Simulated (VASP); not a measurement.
# Cu (Copper) (Fm-3m): heat capacity and expansion from phonons, part 3 of 6

Wanted: volume, bulk modulus and heat capacity of Cu (Copper) against temperature. The start is a cell from a database of measured crystal structures.

VASP 6.6.1; PBEsol; plane waves and PAW (Cu).

So far. Step 3 (Second relaxation): Little changed from the start: no atom moved by 0.005 Å and no cell edge by 0.1 %. Step 4 (Static energy at fixed volume, volume scale 1): Little changed from the start: no atom moved by 0.005 Å and no cell edge by 0.1 %.

## Step 5: Force constants in the supercell, volume scale 1 (continued)

From OUTCAR (step 5):

```text
   k-points           NKPTS =      8   k-points in BZ     NKDIM =      8   number of bands    NBANDS=    422

   ENCUT  =  400.0 eV  29.40 Ry    5.42 a.u.  16.44 16.44 16.44*2*pi/ulx,y,z

   NELECT =     704.0000    total number of electrons

 E-fermi :   7.8954

 k-point     1 :       0.0000    0.0000    0.0000
  band No.  band energies     occupation
    ...
    347       7.6482      2.04170
    348       7.6484      2.04185
    349       7.6492      2.04230
    350       7.6492      2.04230
    351       7.6493      2.04237
    352       8.8960     -0.00000
    353       8.8975     -0.00000
    354       8.8975     -0.00000
    355       8.8997     -0.00000
    356       8.9002     -0.00000
    ...

 POSITION                                       TOTAL-FORCE (eV/Angst)
 -----------------------------------------------------------------------------------
     -0.01500      0.00000      0.00000         0.115433      0.000000      0.000000
      1.78201      1.78201      0.00000        -0.014141     -0.015743      0.000000
      3.56403      3.56403      0.00000        -0.000107     -0.000312      0.000000
      5.34604      5.34604      0.00000        -0.014821     -0.016690      0.000000
      1.78201      0.00000      1.78201        -0.014141      0.000000     -0.015743
      3.56403      1.78201      1.78201        -0.000552     -0.000270     -0.000270
      5.34604      3.56403      1.78201        -0.000182     -0.000293      0.000169
      7.12805      5.34604      1.78201         0.001734      0.000043     -0.000043
      3.56403      0.00000      3.56403        -0.000107      0.000000     -0.000312
      5.34604      1.78201      3.56403        -0.000182      0.000169     -0.000293
      7.12805      3.56403      3.56403         0.000090      0.000000      0.000000
      8.91006      5.34604      3.56403        -0.000177      0.000170     -0.000254
      5.34604      0.00000      5.34604        -0.014821      0.000000     -0.016690
      7.12805      1.78201      5.34604         0.001734     -0.000043      0.000043
      8.91006      3.56403      5.34604        -0.000177     -0.000254      0.000170
     10.69208      5.34604      5.34604        -0.000580     -0.000276     -0.000276
      0.00000      1.78201      1.78201         0.001734     -0.000043     -0.000043
      1.78201      3.56403      1.78201        -0.000177     -0.000254     -0.000170
      3.56403      5.34604      1.78201        -0.000580     -0.000276      0.000276
      5.34604      7.12805      1.78201        -0.014821      0.000000      0.016690
      1.78201      1.78201      3.56403        -0.000177     -0.000170     -0.000254
      3.56403      3.56403      3.56403         0.000242      0.000000      0.000000
      5.34604      5.34604      3.56403        -0.000182     -0.000169      0.000293
      7.12805      7.12805      3.56403         0.000351      0.000000      0.000019
[...]
-----------------------------------------------------------------------------------
    total drift:                                0.000117      0.000000      0.000000

  FREE ENERGIE OF THE ION-ELECTRON SYSTEM (eV)
  ---------------------------------------------------
  free  energy   TOTEN  =      -275.8045562936 eV

  energy  without entropy=     -275.8071855132  energy(sigma->0) =     -275.80543270

 Eigenvectors and eigenvalues of the dynamical matrix
 ----------------------------------------------------

   1 f  =    7.906361 THz    49.677130 2PiTHz  263.727807 cm-1    32.698066 meV
             X         Y         Z           dx          dy          dz
      0.000000  0.000000  0.000000     0.050298   -0.074750    0.000866
      1.782013  1.782013  0.000000     0.074750   -0.050298   -0.112762
      3.564025  3.564025  0.000000     0.050298   -0.074750    0.000866
      5.346038  5.346038  0.000000     0.074750   -0.050298   -0.112762
      1.782013  0.000000  1.782013    -0.000866   -0.112762   -0.050298
      3.564025  1.782013  1.782013     0.112762    0.000866   -0.074750
      5.346038  3.564025  1.782013    -0.000866   -0.112762   -0.050298
      7.128051  5.346038  1.782013     0.112762    0.000866   -0.074750
      3.564025  0.000000  3.564025     0.050298   -0.074750    0.000866
      5.346038  1.782013  3.564025     0.074750   -0.050298   -0.112762
      7.128051  3.564025  3.564025     0.050298   -0.074750    0.000866
      8.910064  5.346038  3.564025     0.074750   -0.050298   -0.112762
      5.346038  0.000000  5.346038    -0.000866   -0.112762   -0.050298
      7.128051  1.782013  5.346038     0.112762    0.000866   -0.074750
      8.910064  3.564025  5.346038    -0.000866   -0.112762   -0.050298
     10.692076  5.346038  5.346038     0.112762    0.000866   -0.074750
      0.000000  1.782013  1.782013    -0.112762   -0.000866    0.074750
      1.782013  3.564025  1.782013     0.000866    0.112762    0.050298
      3.564025  5.346038  1.782013    -0.112762   -0.000866    0.074750
      5.346038  7.128051  1.782013     0.000866    0.112762    0.050298
      1.782013  1.782013  3.564025    -0.074750    0.050298    0.112762
      3.564025  3.564025  3.564025    -0.050298    0.074750   -0.000866
      5.346038  5.346038  3.564025    -0.074750    0.050298    0.112762
      7.128051  7.128051  3.564025    -0.050298    0.074750   -0.000866
[...]
8.910064  8.910064 10.692076    -0.074750    0.050298    0.112762
     10.692076 10.692076 10.692076    -0.050298    0.074750   -0.000866

   2 f  =    7.906361 THz    49.677130 2PiTHz  263.727807 cm-1    32.698066 meV
             X         Y         Z           dx          dy          dz
      0.000000  0.000000  0.000000    -0.069887    0.086917   -0.021929
      1.782013  1.782013  0.000000    -0.086917    0.069887   -0.088959
      3.564025  3.564025  0.000000    -0.069887    0.086917   -0.021929
      5.346038  5.346038  0.000000    -0.086917    0.069887   -0.088959
      1.782013  0.000000  1.782013     0.021929   -0.088959    0.069887
      3.564025  1.782013  1.782013     0.088959   -0.021929    0.086917
      5.346038  3.564025  1.782013     0.021929   -0.088959    0.069887
      7.128051  5.346038  1.782013     0.088959   -0.021929    0.086917
      3.564025  0.000000  3.564025    -0.069887    0.086917   -0.021929
      5.346038  1.782013  3.564025    -0.086917    0.069887   -0.088959
      7.128051  3.564025  3.564025    -0.069887    0.086917   -0.021929
      8.910064  5.346038  3.564025    -0.086917    0.069887   -0.088959
      5.346038  0.000000  5.346038     0.021929   -0.088959    0.069887
      7.128051  1.782013  5.346038     0.088959   -0.021929    0.086917
      8.910064  3.564025  5.346038     0.021929   -0.088959    0.069887
     10.692076  5.346038  5.346038     0.088959   -0.021929    0.086917
      0.000000  1.782013  1.782013    -0.088959    0.021929   -0.086917
      1.782013  3.564025  1.782013    -0.021929    0.088959   -0.069887
      3.564025  5.346038  1.782013    -0.088959    0.021929   -0.086917
      5.346038  7.128051  1.782013    -0.021929    0.088959   -0.069887
      1.782013  1.782013  3.564025     0.086917   -0.069887    0.088959
      3.564025  3.564025  3.564025     0.069887   -0.086917    0.021929
      5.346038  5.346038  3.564025     0.086917   -0.069887    0.088959
      7.128051  7.128051  3.564025     0.069887   -0.086917    0.021929
[...]
8.910064  8.910064 10.692076    -0.056324    0.111591    0.000081
     10.692076 10.692076 10.692076    -0.056324    0.111591    0.000081

 ELASTIC MODULI CONTR FROM IONIC RELAXATION (kBar)
 Direction    XX          YY          ZZ          XY          YZ          ZX
 --------------------------------------------------------------------------------
 XX           0.0000      0.0000      0.0000      0.0000      0.0000      0.0000
 YY           0.0000      0.0000      0.0000      0.0000      0.0000      0.0000
 ZZ           0.0000      0.0000      0.0000      0.0000      0.0000      0.0000
 XY           0.0000      0.0000      0.0000      0.0000      0.0000      0.0000
 YZ           0.0000      0.0000      0.0000      0.0000      0.0000      0.0000
 ZX           0.0000      0.0000      0.0000      0.0000      0.0000      0.0000
 --------------------------------------------------------------------------------

[... 1 part as in an earlier step ...]

[... 13 further parts left out ...]
```

The last energy, forces, stress and levels in OUTCAR belong to the last displaced cell, not to the cell of POSCAR.

Numbers from this step:

```
electrons            : 704
bands                : 422
irreducible k-points : 8
lowest frequency     : 5.989 cm⁻¹
highest frequency    : 263.6 cm⁻¹
zero point energy    : 32.39 meV/atom
free energy 300      : -15.57 meV/atom
```

Vibrational free energy against temperature:

```tsv
temperature (K)	vibrational free energy (meV/atom)
0	32.4
40	32.3
80	30.9
120	27.1
160	20.9
200	12.6
240	2.47
280	-9.21
320	-22.3
360	-36.5
400	-51.9
440	-68.3
480	-85.6
520	-104
560	-123
600	-142
640	-163
680	-184
720	-205
760	-227
800	-250
840	-273
880	-297
920	-321
960	-346
1000	-371
1040	-396
1080	-422
1120	-448
1160	-475
1200	-501
1240	-529
```

## Step 6: Static energy at fixed volume, volume scale 1.02

System of this step: Cu (Copper). It takes space group Fm-3m (No. 225, cubic). Conventional cell: a = 3.588 Å, b = 3.588 Å, c = 3.588 Å, α = 90.00°, β = 90.00°, γ = 90.00°. Nearest to Cu lie 12 Cu at 2.54 Å.

INCAR

```
SYSTEM = Cu
PREC = Accurate
ENCUT = 400
EDIFF = 1E-08
NELM = 100
ISMEAR = 1
SIGMA = 0.15
LREAL = .FALSE.
ALGO = Normal
GGA = PS
NBANDS = 11
LASPH = .TRUE.
LORBIT = 11
LWAVE = .FALSE.
LCHARG = .FALSE.
KPAR = 12
IBRION = 2
NSW = 30
ISIF = 4
EDIFFG = -0.002
```

POSCAR

```
Cu
1.0
    0.0000000000      1.7938144852      1.7938144852
    1.7938144852      0.0000000000      1.7938144852
    1.7938144852      1.7938144852      0.0000000000
Cu
1
Direct
    0.0000000000      0.0000000000      0.0000000000
```

KPOINTS

```
Automatic mesh
0
Gamma
16 16 16
0 0 0
```

Potentials, in the order of the species: Cu (PBE family, release 64).

Run with:

```bash
> mpirun -np 12 vasp_std
```

Log:

```text
[... set-up lines as in an earlier step ...]
 entering main loop
       N       E                     dE             d eps       ncg     rms          rms(c)
DAV:   1     0.344005641354E+02    0.34401E+02   -0.46460E+03  3537   0.139E+03
DAV:   2    -0.460492304237E+01   -0.39005E+02   -0.36298E+02  3253   0.182E+02
DAV:   3    -0.539113061364E+01   -0.78621E+00   -0.78325E+00  3643   0.330E+01
DAV:   4    -0.539590772721E+01   -0.47771E-02   -0.47766E-02  3586   0.219E+00
[...]
DAV:  12    -0.430782126351E+01    0.13215E-07   -0.12454E-08  2438   0.197E-03    0.784E-05
DAV:  13    -0.430782129331E+01   -0.29804E-07   -0.14964E-09  1985   0.465E-04    0.678E-06
DAV:  14    -0.430782129560E+01   -0.22922E-08   -0.18967E-10  1796   0.188E-04
   1 F= -.43078213E+01 E0= -.43078270E+01  d E =-.430782E+01
[...]
reached required accuracy - stopping structural energy minimisation
```

Elapsed: 2.2 s, on 12 MPI ranks of Intel Xeon 6975P-C (Granite Rapids), shared host; peak memory 1.4 GiB; 20 s of CPU time.

From OUTCAR (step 6):

```text
  Total       -0.2318679     -0.2318679     -0.2318679     -0.0000000      0.0000000     -0.0000000
  in kB      -32.1801926    -32.1801926    -32.1801926     -0.0000000      0.0000000     -0.0000000
  external PRESSURE =     -32.1801926 kB  Pullay stress =       0.0000000 kB

 POSITION                                       TOTAL-FORCE (eV/Angst)
 -----------------------------------------------------------------------------------
      0.00000      0.00000      0.00000         0.000000      0.000000      0.000000
 -----------------------------------------------------------------------------------
    total drift:                                0.000000     -0.000000      0.000000

  FREE ENERGIE OF THE ION-ELECTRON SYSTEM (eV)
  ---------------------------------------------------
  free  energy   TOTEN  =        -4.3078212956 eV

  energy  without entropy=       -4.3078382979  energy(sigma->0) =       -4.30782696

[... 2 parts as in an earlier step ...]

[... 2 further parts left out ...]
[key lines of the parts left out:]
E-fermi :   7.6366
```

Little changed from the start: no atom moved by 0.005 Å and no cell edge by 0.1 %.

## Step 7: Force constants in the supercell, volume scale 1.02

System of this step: Cu (Copper). The cell holds 64 atoms: 64 Cu. Its edges and angles: a = 10.147 Å, b = 10.147 Å, c = 10.147 Å, α = 60.0°, β = 60.0°, γ = 60.0°. It derives from Cu (Copper), repeated 4×4×4.

INCAR

```
SYSTEM = Cu
PREC = Accurate
ENCUT = 400
EDIFF = 1E-07
NELM = 100
ISMEAR = 1
SIGMA = 0.15
LREAL = Auto
ALGO = Normal
GGA = PS
LASPH = .TRUE.
LWAVE = .FALSE.
LCHARG = .FALSE.
KPAR = 12
IBRION = 6
NSW = 1
NFREE = 2
POTIM = 0.015
ISIF = 0
ADDGRID = .TRUE.
```

POSCAR

```
Cu
1.0
    0.0000000000      7.1752579408      7.1752579408
    7.1752579408      0.0000000000      7.1752579408
    7.1752579408      7.1752579408      0.0000000000
Cu
64
Direct
    0.0000000000      0.0000000000      0.0000000000
    0.0000000000      0.0000000000      0.2500000000
    0.0000000000      0.0000000000      0.5000000000
    0.0000000000      0.0000000000      0.7500000000
    0.0000000000      0.2500000000      0.0000000000
    0.0000000000      0.2500000000      0.2500000000
    0.0000000000      0.2500000000      0.5000000000
    0.0000000000      0.2500000000      0.7500000000
    0.0000000000      0.5000000000      0.0000000000
    0.0000000000      0.5000000000      0.2500000000
    0.0000000000      0.5000000000      0.5000000000
    0.0000000000      0.5000000000      0.7500000000
    0.0000000000      0.7500000000      0.0000000000
    0.0000000000      0.7500000000      0.2500000000
    0.0000000000      0.7500000000      0.5000000000
    0.0000000000      0.7500000000      0.7500000000
    0.2500000000      0.0000000000      0.0000000000
    0.2500000000      0.0000000000      0.2500000000
    0.2500000000      0.0000000000      0.5000000000
    0.2500000000      0.0000000000      0.7500000000
    0.2500000000      0.2500000000      0.0000000000
    0.2500000000      0.2500000000      0.2500000000
    0.2500000000      0.2500000000      0.5000000000
    0.2500000000      0.2500000000      0.7500000000
    0.2500000000      0.5000000000      0.0000000000
    0.2500000000      0.5000000000      0.2500000000
    0.2500000000      0.5000000000      0.5000000000
    0.2500000000      0.5000000000      0.7500000000
    0.2500000000      0.7500000000      0.0000000000
    0.2500000000      0.7500000000      0.2500000000
    0.2500000000      0.7500000000      0.5000000000
    0.2500000000      0.7500000000      0.7500000000
    0.5000000000      0.0000000000      0.0000000000
    0.5000000000      0.0000000000      0.2500000000
    0.5000000000      0.0000000000      0.5000000000
    0.5000000000      0.0000000000      0.7500000000
    0.5000000000      0.2500000000      0.0000000000
    0.5000000000      0.2500000000      0.2500000000
    0.5000000000      0.2500000000      0.5000000000
    0.5000000000      0.2500000000      0.7500000000
    0.5000000000      0.5000000000      0.0000000000
    0.5000000000      0.5000000000      0.2500000000
    0.5000000000      0.5000000000      0.5000000000
    0.5000000000      0.5000000000      0.7500000000
    0.5000000000      0.7500000000      0.0000000000
    0.5000000000      0.7500000000      0.2500000000
    0.5000000000      0.7500000000      0.5000000000
    0.5000000000      0.7500000000      0.7500000000
    0.7500000000      0.0000000000      0.0000000000
    0.7500000000      0.0000000000      0.2500000000
    0.7500000000      0.0000000000      0.5000000000
    0.7500000000      0.0000000000      0.7500000000
    0.7500000000      0.2500000000      0.0000000000
    0.7500000000      0.2500000000      0.2500000000
    0.7500000000      0.2500000000      0.5000000000
    0.7500000000      0.2500000000      0.7500000000
    0.7500000000      0.5000000000      0.0000000000
    0.7500000000      0.5000000000      0.2500000000
    0.7500000000      0.5000000000      0.5000000000
    0.7500000000      0.5000000000      0.7500000000
    0.7500000000      0.7500000000      0.0000000000
    0.7500000000      0.7500000000      0.2500000000
    0.7500000000      0.7500000000      0.5000000000
    0.7500000000      0.7500000000      0.7500000000
```

KPOINTS

```
Automatic mesh
0
Gamma
4 4 4
0 0 0
```

Run with:

```bash
> mpirun -np 12 vasp_std
```

Log:

```text
[... set-up lines as in an earlier step ...]
 entering main loop
       N       E                     dE             d eps       ncg     rms          rms(c)
DAV:   1     0.746982112792E+04    0.74698E+04   -0.22525E+05  6752   0.248E+03
DAV:   2     0.118844658767E+04   -0.62814E+04   -0.60761E+04  6752   0.595E+02
DAV:   3    -0.209539119522E+03   -0.13980E+04   -0.13027E+04  6752   0.289E+02
DAV:   4    -0.341732869780E+03   -0.13219E+03   -0.12250E+03  7096   0.118E+02
[...]
DAV:  14    -0.275738256742E+03    0.62682E-06   -0.21667E-07  5152   0.150E-03    0.114E-03
DAV:  15    -0.275738256365E+03    0.37684E-06   -0.86341E-08  3680   0.152E-03    0.646E-05
DAV:  16    -0.275738256338E+03    0.27547E-07   -0.15248E-08  3648   0.325E-04
   1 F= -.27573826E+03 E0= -.27573862E+03  d E =0.108667E-02
 Found     1 degrees of freedom:
 Finite differences POTIM= 0.01500 DOF=   1
[...]
N       E                     dE             d eps       ncg     rms          rms(c)
DAV:   1    -0.275735522447E+03    0.27339E-02   -0.12730E+00 11224   0.180E+00    0.723E-02
[...]
DAV:   9    -0.275737466292E+03    0.88607E-07   -0.10308E-06 14296   0.793E-03    0.117E-03
DAV:  10    -0.275737466245E+03    0.46668E-07   -0.12013E-07  6412   0.416E-03
   2 F= -.27573747E+03 E0= -.27573783E+03  d E =0.108648E-02
 Finite differences progress:
  Degree of freedom:   1/  1
  Displacement:        1/  2
  Total:               1/  2
[...]
N       E                     dE             d eps       ncg     rms          rms(c)
DAV:   1    -0.275730316874E+03    0.71494E-02   -0.44363E+00 11220   0.331E+00    0.150E-01
DAV:   2    -0.275738061901E+03   -0.77450E-02   -0.81477E-02 16680   0.101E+00    0.199E-01
DAV:   3    -0.275737886573E+03    0.17533E-03   -0.32978E-03 11682   0.541E-01    0.128E-01
DAV:   4    -0.275737716702E+03    0.16987E-03   -0.56559E-04 12248   0.152E-01    0.102E-01
[...]
DAV:   9    -0.275737466362E+03    0.57610E-06   -0.47011E-06 19120   0.160E-02    0.228E-03
DAV:  10    -0.275737466255E+03    0.10717E-06   -0.55380E-07 11594   0.782E-03    0.127E-03
DAV:  11    -0.275737466238E+03    0.17128E-07   -0.35209E-07  9478   0.652E-03
   3 F= -.27573747E+03 E0= -.27573783E+03  d E =0.108658E-02
 Finite differences progress:
  Degree of freedom:   1/  1
  Displacement:        2/  2
  Total:               2/  2
```

Wall time 31 min (12 MPI ranks); peak memory 39 GiB.

OUTCAR, selected parts (step 7):

```text
 POSITION                                       TOTAL-FORCE (eV/Angst)
 -----------------------------------------------------------------------------------
     -0.01500      0.00000      0.00000         0.105549      0.000000     -0.000000
      1.79381      1.79381      0.00000        -0.012849     -0.014209     -0.000000
      3.58763      3.58763      0.00000        -0.000063     -0.000241     -0.000000
      5.38144      5.38144      0.00000        -0.013492     -0.015092     -0.000000
      1.79381      0.00000      1.79381        -0.012849      0.000000     -0.014209
      3.58763      1.79381      1.79381        -0.000533     -0.000274     -0.000274
      5.38144      3.58763      1.79381        -0.000182     -0.000300      0.000169
      7.17526      5.38144      1.79381         0.001471      0.000034     -0.000034
      3.58763      0.00000      3.58763        -0.000063      0.000000     -0.000241
      5.38144      1.79381      3.58763        -0.000182      0.000169     -0.000300
      7.17526      3.58763      3.58763         0.000065      0.000000     -0.000000
      8.96907      5.38144      3.58763        -0.000173      0.000167     -0.000258
      5.38144      0.00000      5.38144        -0.013492      0.000000     -0.015092
      7.17526      1.79381      5.38144         0.001471     -0.000034      0.000034
[...]
-----------------------------------------------------------------------------------
    total drift:                               -0.000325      0.000000      0.000000

  FREE ENERGIE OF THE ION-ELECTRON SYSTEM (eV)
  ---------------------------------------------------
  free  energy   TOTEN  =      -275.7374662376 eV

  energy  without entropy=     -275.7385528151  energy(sigma->0) =     -275.73782843

[... 1 part as in an earlier step ...]

[... 2 further parts left out ...]
[key lines of the parts left out:]
E-fermi :   7.6365
```

(Part 3 of 6 ends here.)

[Lines on the potential files, build, host, timing and source positions are cut from VASP's logs without a mark.]

[Logs are printed without paths, hosts, clocks, repeated set-up lines and the standing remarks that a program may print on its own settings, such as how far it seeks lower states.]

[Hosts, paths, dates, database ids (printed as entryN), source tags and the programs' standing remarks are cut or masked in the printed files.]

[In band tables of VASP the shares of atoms and orbitals are scaled to a sum of 1 inside the atoms' spheres.]
